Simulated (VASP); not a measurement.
Input of a VASP 6.6.1 run:

Contents of INCAR:

```
ALGO = Normal
EDIFF = 1E-6
EDIFFG = -0.01
ENCUT = 600
GGA = PE
IBRION = 2
ISIF = 3
ISMEAR = 1
IVDW = 12
LASPH = True
LCHARG = False
LREAL = False
LWAVE = False
NELM = 80
NSW = 90
PREC = Accurate
SIGMA = 0.1
```

File KPOINTS:

```
k-points
0
Gamma
  10 10 10
```

Contents of POSCAR:

```
YSb
1.0
    0.0000000000      3.0950000000      3.0950000000
    3.0950000000      0.0000000000      3.0950000000
    3.0950000000      3.0950000000      0.0000000000
Y Sb
1 1
Direct
    0.5000000000      0.5000000000      0.5000000000
    0.0000000000      0.0000000000      0.0000000000
```

Potentials or basis: VASP PAW PBE potentials, release 64 (Y_sv, Sb).

Launch:

```console
$ cat potpaw_PBE.64/Y_sv/POTCAR potpaw_PBE.64/Sb/POTCAR > POTCAR
$ mpirun -np 1 vasp_std > vasp.out
```

Question: Predict the dispersion energy per atom.

Answer: -0.441 eV.

Question: Estimate the relaxed cell.

Answer: a = 4.331 Å, b = 4.331 Å, c = 4.331 Å, α = 60.00°, β = 60.00°, γ = 60.00°.

Question: What does it give for the space group after relaxing (to 0.05 Å)?

Answer: Fm-3m (No. 225).

Final structure:
```
Y Sb
1.0
     0.00000    3.06213    3.06213
     3.06213    0.00000    3.06213
     3.06213    3.06213    0.00000
Y Sb
1 1
Cartesian
  3.0621 3.0621 3.0621
  0.0000 0.0000 0.0000
```

 The run has no spin-orbit coupling, so splittings on Sb are missing.

Time and hardware: the PBE+D3(BJ) cell relaxation behind this (2 atoms in its input) took 98 s of wall time on one MPI rank of Intel Xeon Platinum 8259CL (Skylake/Cascade Lake). The host was shared with other jobs.
